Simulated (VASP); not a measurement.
Here is a VASP 6.6.1 calculation.

The input POSCAR:

```
BaHg
1.0
    4.1787600400      0.0000000000      0.0000000000
    0.0000000000      4.1787600400      0.0000000000
    0.0000000000      0.0000000000      4.1787600400
Hg Ba
1 1
Direct
    0.5000000000      0.5000000000      0.5000000000
    0.0000000000      0.0000000000      0.0000000000
```

INCAR.step1

```
PREC     = Accurate       # precision mode
ENCUT    = 520            # plane-wave cutoff, eV
EDIFF    = 1E-6           # SCF threshold, eV
ISMEAR   = -1             # smearing method
SIGMA    = 0.05           # smearing width, eV
LREAL    = False          # projectors in reciprocal space
LASPH    = True           # aspherical terms in the spheres
NELM     = 100            # most SCF steps
ALGO     = Fast           # electronic algorithm
ISIF     = 2              # what is computed and relaxed
LWAVE    = False          # write WAVECAR
LCHARG   = True           # write CHGCAR
GGA      = 91             # functional
NBANDS   = 18             # bands
```

The input KPOINTS.step1:

```
Automatic mesh
0
Gamma
  7 7 7
```

File INCAR.step2:

```
PREC     = Accurate       # precision mode
ENCUT    = 520            # plane-wave cutoff, eV
EDIFF    = 1E-6           # SCF threshold, eV
ISMEAR   = 0              # smearing method
SIGMA    = 0.05           # smearing width, eV
LREAL    = False          # projectors in reciprocal space
LASPH    = True           # aspherical terms in the spheres
NELM     = 100            # most SCF steps
ALGO     = Fast           # electronic algorithm
ISIF     = 2              # what is computed and relaxed
LWAVE    = False          # write WAVECAR
LCHARG   = False          # write CHGCAR
GGA      = 91             # functional
NBANDS   = 18             # bands
ICHARG   = 11             # starting density
```

Contents of KPOINTS.step2:

```
path GXMGRX,MR
20
line-mode
reciprocal
 0.0000000000  0.0000000000  0.0000000000  G
 0.0000000000  0.5000000000  0.0000000000  X

 0.0000000000  0.5000000000  0.0000000000  X
 0.5000000000  0.5000000000  0.0000000000  M

 0.5000000000  0.5000000000  0.0000000000  M
 0.0000000000  0.0000000000  0.0000000000  G

 0.0000000000  0.0000000000  0.0000000000  G
 0.5000000000  0.5000000000  0.5000000000  R

 0.5000000000  0.5000000000  0.5000000000  R
 0.0000000000  0.5000000000  0.0000000000  X

 0.5000000000  0.5000000000  0.0000000000  M
 0.5000000000  0.5000000000  0.5000000000  R
```

Potentials or basis: VASP PAW PBE potentials, release 64 (Hg, Ba_sv).

The run is started by

```sh
$ cat potpaw_PBE.64/Hg/POTCAR potpaw_PBE.64/Ba_sv/POTCAR > POTCAR
$ cp INCAR.step1 INCAR
$ cp KPOINTS.step1 KPOINTS
$ mpirun -np 1 vasp_std > vasp.out
$ cp INCAR.step2 INCAR
$ cp KPOINTS.step2 KPOINTS
$ mpirun -np 1 vasp_std > vasp.out
```

(1) Predict the band gap along the path.

## Answers

(1) none (metal or under the smearing width).

Caveat: the log is that of the step along the path at fixed density, whose energy, stress, charges and moments have no meaning; spin-orbit coupling is left out, which moves the levels of the heavy elements.

Time and hardware: the PW91 band structure behind this (2 atoms in its input) took 66 s (wall time) on one MPI rank of Intel Xeon Platinum 8559C (Emerald Rapids). The host was shared with other jobs.
